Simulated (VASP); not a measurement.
# BiClO (P4/nmm) in VASP: further runs

The runs below take BiClO through single point, relaxation of cell and atoms, relaxation of shape and atoms at fixed volume, with PBEsol.

Program: VASP 6.6.1. These are calculated values, not measurements. Logs are shortened: lines on timing, memory, paths and dates and some standing lists are left out, and cuts for length are marked.

### 1 The cell of the first run

The structure is tetragonal, space group P4/nmm (No. 129). Conventional cell: a = 3.880 Å, b = 3.880 Å, c = 7.369 Å, α = 90.00°, β = 90.00°, γ = 90.00°. Bi (site symmetry 4mm) has 4 O at 2.31 Å and 4 Cl at 3.04 Å within 3.1 Å. Within 4.0 Å of Cl (site symmetry 4mm) lie 6 Bi at 3.04 to 3.84 Å and 4 O at 3.23 Å and 8 Cl at 3.52 to 3.88 Å. O (site symmetry -4m2) has 4 Bi at 2.31 Å and 4 O at 2.74 Å within 3.1 Å.

### 2 Single point, PBEsol

The input, INCAR:

```
SYSTEM = BiClO
PREC     = Accurate       ! precision mode
ENCUT    = 520            ! plane-wave cutoff, eV
EDIFF    = 1E-6           ! SCF threshold, eV
ISMEAR   = 0              ! smearing method
SIGMA    = 0.02           ! smearing width, eV
LREAL    = .False.        ! projectors in reciprocal space
LASPH    = .True.         ! aspherical terms in the spheres
NELM     = 80             ! most SCF steps
ALGO     = Normal         ! electronic algorithm
ISIF     = 2              ! what is computed and relaxed
LWAVE    = .False.        ! write WAVECAR
LCHARG   = .False.        ! write CHGCAR
GGA      = PS             ! functional
NBANDS   = 37             ! bands
```

The input, KPOINTS:

```
regular mesh
0
Gamma
  6 6 4
  0 0 0
```

The input, POSCAR:

```
BiClO
1.0
    3.8795966906      0.0000000000      0.0000000000
    0.0000000000      3.8795966906      0.0000000000
    0.0000000000      0.0000000000      7.3690376165
Bi Cl O
2 2 2
Direct
    0.0000000000      0.5000000000      0.1712233788
    0.5000000000      0.0000000000      0.8287766212
    0.0000000000      0.5000000000      0.6497150031
    0.5000000000      0.0000000000      0.3502849969
    0.0000000000      0.0000000000      0.0000000000
    0.5000000000      0.5000000000      0.0000000000
```

Potentials or basis: VASP PAW PBE potentials, release 64 (Bi_d, Cl, O).

The run is started by

```sh
> cat potpaw_PBE.64/Bi_d/POTCAR potpaw_PBE.64/Cl/POTCAR potpaw_PBE.64/O/POTCAR > POTCAR
> mpirun -np 1 vasp_std > vasp.out
```

OUTCAR:

```text
SYSTEM = BiClO
   PREC = Accurate
   ENCUT = 520
   EDIFF = 1E-6
   ISMEAR = 0
   LREAL = .False.
   LASPH = .True.
   NELM = 80
   ISIF = 2
   GGA = PS

 ion  position               nearest neighbor table
   1  0.000  0.500  0.171-   5 2.31   6 2.31   5 2.31   6 2.31   4 3.04   4 3.04   4 3.04   4 3.04
                             2 3.73   2 3.73   2 3.73   2 3.73
   2  0.500  0.000  0.829-   5 2.31   6 2.31   6 2.31   5 2.31   3 3.04   3 3.04   3 3.04   3 3.04
                             1 3.73   1 3.73   1 3.73   1 3.73
   3  0.000  0.500  0.650-   2 3.04   2 3.04   2 3.04   2 3.04
   4  0.500  0.000  0.350-   1 3.04   1 3.04   1 3.04   1 3.04
   5  0.000  0.000  0.000-   1 2.31   2 2.31   1 2.31   2 2.31
   6  0.500  0.500  0.000-   1 2.31   2 2.31   2 2.31   1 2.31

  LATTYP: Found a simple tetragonal cell.
 ALAT       =     3.8795966906
 C/A-ratio  =     1.8994339371

  Lattice vectors:

 A1 = (   3.8795966906,   0.0000000000,   0.0000000000)
 A2 = (   0.0000000000,   3.8795966906,   0.0000000000)
 A3 = (   0.0000000000,   0.0000000000,   7.3690376165)

Analysis of symmetry for initial positions (statically):
=====================================================================
 Subroutine PRICEL returns:
 Original cell was already a primitive cell.

 Routine SETGRP: Setting up the symmetry group for a
 simple tetragonal supercell.

 Subroutine GETGRP returns: Found 16 space group operations
 (whereof  8 operations were pure point group operations)
 out of a pool of 16 trial point group operations.

The static configuration has the point symmetry D_2d.
 The point group associated with its full space group is D_4h.

Analysis of symmetry for dynamics (positions and initial velocities):
=====================================================================
 Subroutine PRICEL returns:
 Original cell was already a primitive cell.

 Routine SETGRP: Setting up the symmetry group for a
 simple tetragonal supercell.

 Subroutine GETGRP returns: Found 16 space group operations
 (whereof  8 operations were pure point group operations)
 out of a pool of 16 trial point group operations.

The dynamic configuration has the point symmetry D_2d.
 The point group associated with its full space group is D_4h.

 Subroutine INISYM returns: Found 16 space group operations
 (whereof  8 operations are pure point group operations),
 and found     1 'primitive' translations

----------------------------------------------------------------------------------------

                                     Primitive cell

  volume of cell :     110.9134

  direct lattice vectors                    reciprocal lattice vectors
     3.879596691  0.000000000  0.000000000     0.257758752  0.000000000  0.000000000
     0.000000000  3.879596691  0.000000000     0.000000000  0.257758752  0.000000000
     0.000000000  0.000000000  7.369037616     0.000000000  0.000000000  0.135702931

  length of vectors
     3.879596691  3.879596691  7.369037616     0.257758752  0.257758752  0.135702931

  position of ions in fractional coordinates (direct lattice)
     0.000000000  0.500000000  0.171223379
     0.500000000  0.000000000  0.828776621
     0.000000000  0.500000000  0.649715003
     0.500000000  0.000000000  0.350284997
     0.000000000  0.000000000  0.000000000
     0.500000000  0.500000000  0.000000000

  ion indices of the primitive-cell ions
   primitive index   ion index
                 1           1
                 2           2
                 3           3
                 4           4
                 5           5
                 6           6

----------------------------------------------------------------------------------------

 KPOINTS: regular mesh

Automatic generation of k-mesh.
 Grid dimensions read from file:
 generate k-points for:    6    6    4

 Generating k-lattice:

  Cartesian coordinates                     Fractional coordinates (reciprocal lattice)
     0.042959792  0.000000000  0.000000000     0.166666667  0.000000000  0.000000000
     0.000000000  0.042959792  0.000000000     0.000000000  0.166666667  0.000000000
     0.000000000  0.000000000  0.033925733     0.000000000  0.000000000  0.250000000

  Length of vectors
     0.042959792  0.042959792  0.033925733

  Shift w.r.t. Gamma in fractional coordinates (k-lattice)
     0.000000000  0.000000000  0.000000000

 Subroutine IBZKPT returns following result:
 ===========================================

 Found     30 irreducible k-points:

 Following reciprocal coordinates:
            Coordinates               Weight
  0.000000  0.000000  0.000000      1.000000
  0.166667  0.000000  0.000000      4.000000
  0.333333  0.000000  0.000000      4.000000
  0.500000  0.000000  0.000000      2.000000
  0.166667  0.166667  0.000000      4.000000
  0.333333  0.166667  0.000000      8.000000
[... 16 lines left out ...]
  0.333333  0.000000  0.500000      4.000000
  0.500000  0.000000  0.500000      2.000000
 [... further k-points ...]
   k-points           NKPTS =     30   k-points in BZ     NKDIM =     30   number of bands    NBANDS=     37
   number of dos      NEDOS =    301   number of ions     NIONS =      6
   total plane-waves  NPLWV =  50400
   dimension x,y,z NGX =    30 NGY =   30 NGZ =   56
   dimension x,y,z NGXF=    60 NGYF=   60 NGZF=  112
   ions per type =               2   2   2
   NGX,Y,Z   is equivalent  to a cutoff of  12.86, 12.86, 12.63 a.u.
   NGXF,Y,Z  is equivalent  to a cutoff of  25.71, 25.71, 25.27 a.u.
 SYSTEM =  BiClO
   PREC   = accura    normal or accurate (medium, high low for compatibility)
   ISTART =      0    job   : 0-new  1-cont  2-samecut
   ICHARG =      2    charge: 1-file 2-atom 10-const
   ISPIN  =      1    spin polarized calculation?
   LNONCOLLINEAR =      F non collinear calculations
   LSORBIT =      F    spin-orbit coupling
   LASPH  =      T    aspherical Exc in radial PAW
   ENCUT  =  520.0 eV  38.22 Ry    6.18 a.u.   7.21  7.21 13.70*2*pi/ulx,y,z
   NELM   =     80;   NELMIN=  2; NELMDL= -5     # of ELM steps
   EDIFF  = 0.1E-05   stopping-criterion for ELM
   LREAL  =      F    real-space projection
   EDIFFG = 0.1E-04   stopping-criterion for IOM
   NSW    =      0    number of steps for IOM
[... 5 lines left out ...]
   TEBEG  =    0.0;   TEEND  =   0.0 temperature during run
   PSTRESS=    0.0 pullay stress
   NELECT =      56.0000    total number of electrons
   NUPDOWN=      -1.0000    fix difference up-down
   EMIN   =  10.00;   EMAX   =-10.00  energy-range for DOS
   EFERMI =   0.00;   METHOD = LEGACY
   ISMEAR =     0;   SIGMA  =   0.02  broadening in eV -4-tet -1-fermi 0-gaus
   EFERMI_NEDOS =   21; number of points for ismear=-14 and -15
   IALGO  =     38    algorithm
   IMIX   =      4    mixing-type and parameters
     AMIX     =   0.40;   BMIX     =  1.00
     AMIX_MAG =   1.60;   BMIX_MAG =  1.00
  volume/ion in A,a.u.               =      18.49       124.75
  Fermi-wavevector in a.u.,A,eV,Ry     =   1.303596  2.463438 23.121214  1.699361
  Thomas-Fermi vector in A             =   2.434587
   LORBIT       =      0    0 simple, 1 ext, 2 COOP (PROOUT), +10 PAW based schemes
   GGA     = PS    functional components
   LHFCALC =     F    Hartree Fock is set to
   AEXX    =    0.0000 exact exchange contribution
   IVDW    =     0    specifies the selected vdW correction
   LEPSILON=     F    determine dielectric tensor
   LRPA    =     F    only Hartree local field effects (RPA)
 non-spin polarized calculation
 Gauss-broadening in eV      SIGMA  =   0.02
  energy-cutoff  :      520.00
  volume of cell :      110.91
 maximum number of plane-waves:      3024
 NGX is ok and might be reduce to    30
   NGX = 15   NGY = 15   NGZ = 27

 number of electron      55.9999990 magnetization

 Free energy of the ion-electron system (eV)
  ---------------------------------------------------
  ext. energy  EPLUGINS =         0.00000000
  ---------------------------------------------------
  free energy    TOTEN  =       -30.86851940 eV

  energy without entropy =      -30.86851940  energy(sigma->0) =      -30.86851940

 E-fermi :   4.8050     XC(G=0): -10.5476

 val. band max:        4.6557943144   @ k =   0.3333   0.0000   0.5000
 cond. band min:       7.2221943914   @ k =   0.0000   0.0000   0.5000
 fundamental gap:      2.5664000770
 Fermi energy:         4.8050311850

 k-point     1 :       0.0000    0.0000    0.0000
  band No.  band energies     occupation
      1     -17.1544      2.00000
      2     -16.9478      2.00000
      3     -16.9478      2.00000
      4     -16.9439      2.00000
      5     -16.9377      2.00000
      6     -16.9028      2.00000
[... 29 lines left out ...]
     36      13.7562      0.00000
     37      14.0435      0.00000

 k-point     2 :       0.1667    0.0000    0.0000
  band No.  band energies     occupation
      1     -17.1453      2.00000
      2     -16.9476      2.00000
      3     -16.9452      2.00000
      4     -16.9411      2.00000
      5     -16.9257      2.00000
      6     -16.9093      2.00000
[... 29 lines left out ...]
     36      14.1172      0.00000
     37      14.2720      0.00000

 k-point     3 :       0.3333    0.0000    0.0000
  band No.  band energies     occupation
      1     -17.1241      2.00000
      2     -17.0099      2.00000
      3     -16.9415      2.00000
      4     -16.9392      2.00000
      5     -16.9224      2.00000
      6     -16.9166      2.00000
[... 29 lines left out ...]
     36      14.2743      0.00000
     37      14.7135      0.00000
[... 761 lines left out ...]
 k-point    23 :       0.3333    0.0000    0.5000
  band No.  band energies     occupation
      1     -17.1240      2.00000
      2     -17.0100      2.00000
      3     -16.9421      2.00000
      4     -16.9391      2.00000
      5     -16.9229      2.00000
      6     -16.9168      2.00000
[... 29 lines left out ...]
     36      15.2727      0.00000
     37      15.4070      0.00000

 k-point    24 :       0.5000    0.0000    0.5000
  band No.  band energies     occupation
      1     -17.0834      2.00000
      2     -17.0834      2.00000
      3     -16.9319      2.00000
      4     -16.9319      2.00000
      5     -16.9307      2.00000
      6     -16.9307      2.00000
[... 29 lines left out ...]
     36      14.8181      0.00000
     37      15.6260      0.00000

 [... further k-points ...]

------------------------ aborting loop because EDIFF is reached ----------------------------------------

  FORCE on cell =-STRESS in cart. coord.  units (eV):
  Direction    XX          YY          ZZ          XY          YZ          ZX
  --------------------------------------------------------------------------------------
  -------------------------------------------------------------------------------------
  Total        0.0357523      0.0357523      0.0450610      0.0000000     -0.0000000      0.0000000
  in kB        0.5164533      0.5164533      0.6509192      0.0000000     -0.0000000      0.0000000
  external PRESSURE =       0.5612753 kB  Pullay stress =       0.0000000 kB

 VOLUME and BASIS-vectors are now :
 -----------------------------------------------------------------------------
  energy-cutoff  :      520.00
  volume of cell :      110.91
      direct lattice vectors                 reciprocal lattice vectors
     3.879596691  0.000000000  0.000000000     0.257758752  0.000000000  0.000000000
     0.000000000  3.879596691  0.000000000     0.000000000  0.257758752  0.000000000
     0.000000000  0.000000000  7.369037616     0.000000000  0.000000000  0.135702931

 POSITION                                       TOTAL-FORCE (eV/Angst)
 -----------------------------------------------------------------------------------
      0.00000      1.93980      1.26175        -0.000000      0.000000      0.049401
      1.93980      0.00000      6.10729        -0.000000      0.000000     -0.049401
      0.00000      1.93980      4.78777        -0.000000      0.000000     -0.003516
      1.93980      0.00000      2.58126        -0.000000      0.000000      0.003516
      0.00000      0.00000      0.00000        -0.000000     -0.000000      0.000000
      1.93980      1.93980      0.00000         0.000000      0.000000      0.000000
 -----------------------------------------------------------------------------------
    total drift:                                0.000000      0.000000      0.000000

  FREE ENERGIE OF THE ION-ELECTRON SYSTEM (eV)
  ---------------------------------------------------
  free  energy   TOTEN  =       -30.8685193993 eV

  energy  without entropy=      -30.8685193993  energy(sigma->0) =      -30.86851940
```

It took 49 s on 1 thread of Intel Xeon 6975P-C (Granite Rapids), shared host; peak memory 0.27 GiB.

Results:

| Quantity | Value |
| --- | --- |
| Free energy | -30.8685 eV |
| Pressure | 0.1 GPa |
| Largest force | 0.049 eV/Å |
| Band gap on the k mesh | 2.57 eV (least direct gap 2.91 eV) |

Forces in eV/Å, atoms in the order of the input:
```
Bi   0.000  0.000  0.049
Bi   0.000  0.000 -0.049
Cl   0.000  0.000 -0.004
Cl   0.000  0.000  0.004
O    0.000  0.000  0.000
O    0.000  0.000  0.000
```

Levels at points of the mesh, in eV from the valence-band top:
```
           k point  band 26  band 27  band 28  band 29  band 30  band 31
(0.00, 0.00, 0.00)    -1.05    -0.94    -0.76     3.08     3.76     5.37
(0.50, 0.00, 0.00)    -0.90    -0.03    -0.03     4.58     4.58     5.22
(0.50, 0.50, 0.00)    -0.71    -0.58    -0.58     4.13     4.13     5.82
(0.00, 0.00, 0.50)    -0.81    -0.37    -0.35     2.57     2.97     5.38
(0.50, 0.00, 0.50)    -0.69    -0.03    -0.03     4.38     4.38     5.30
(0.50, 0.50, 0.50)    -1.40    -0.58    -0.58     4.54     4.54     6.06
```

Caveat: the PAW data sets were made with another functional, which shifts forces and pressure a little; spin-orbit coupling is left out, which moves the levels of the heavy elements. A hybrid or GW would open this gap; PBEsol tends to underestimate it.

(Part 1 of 2 ends here.)
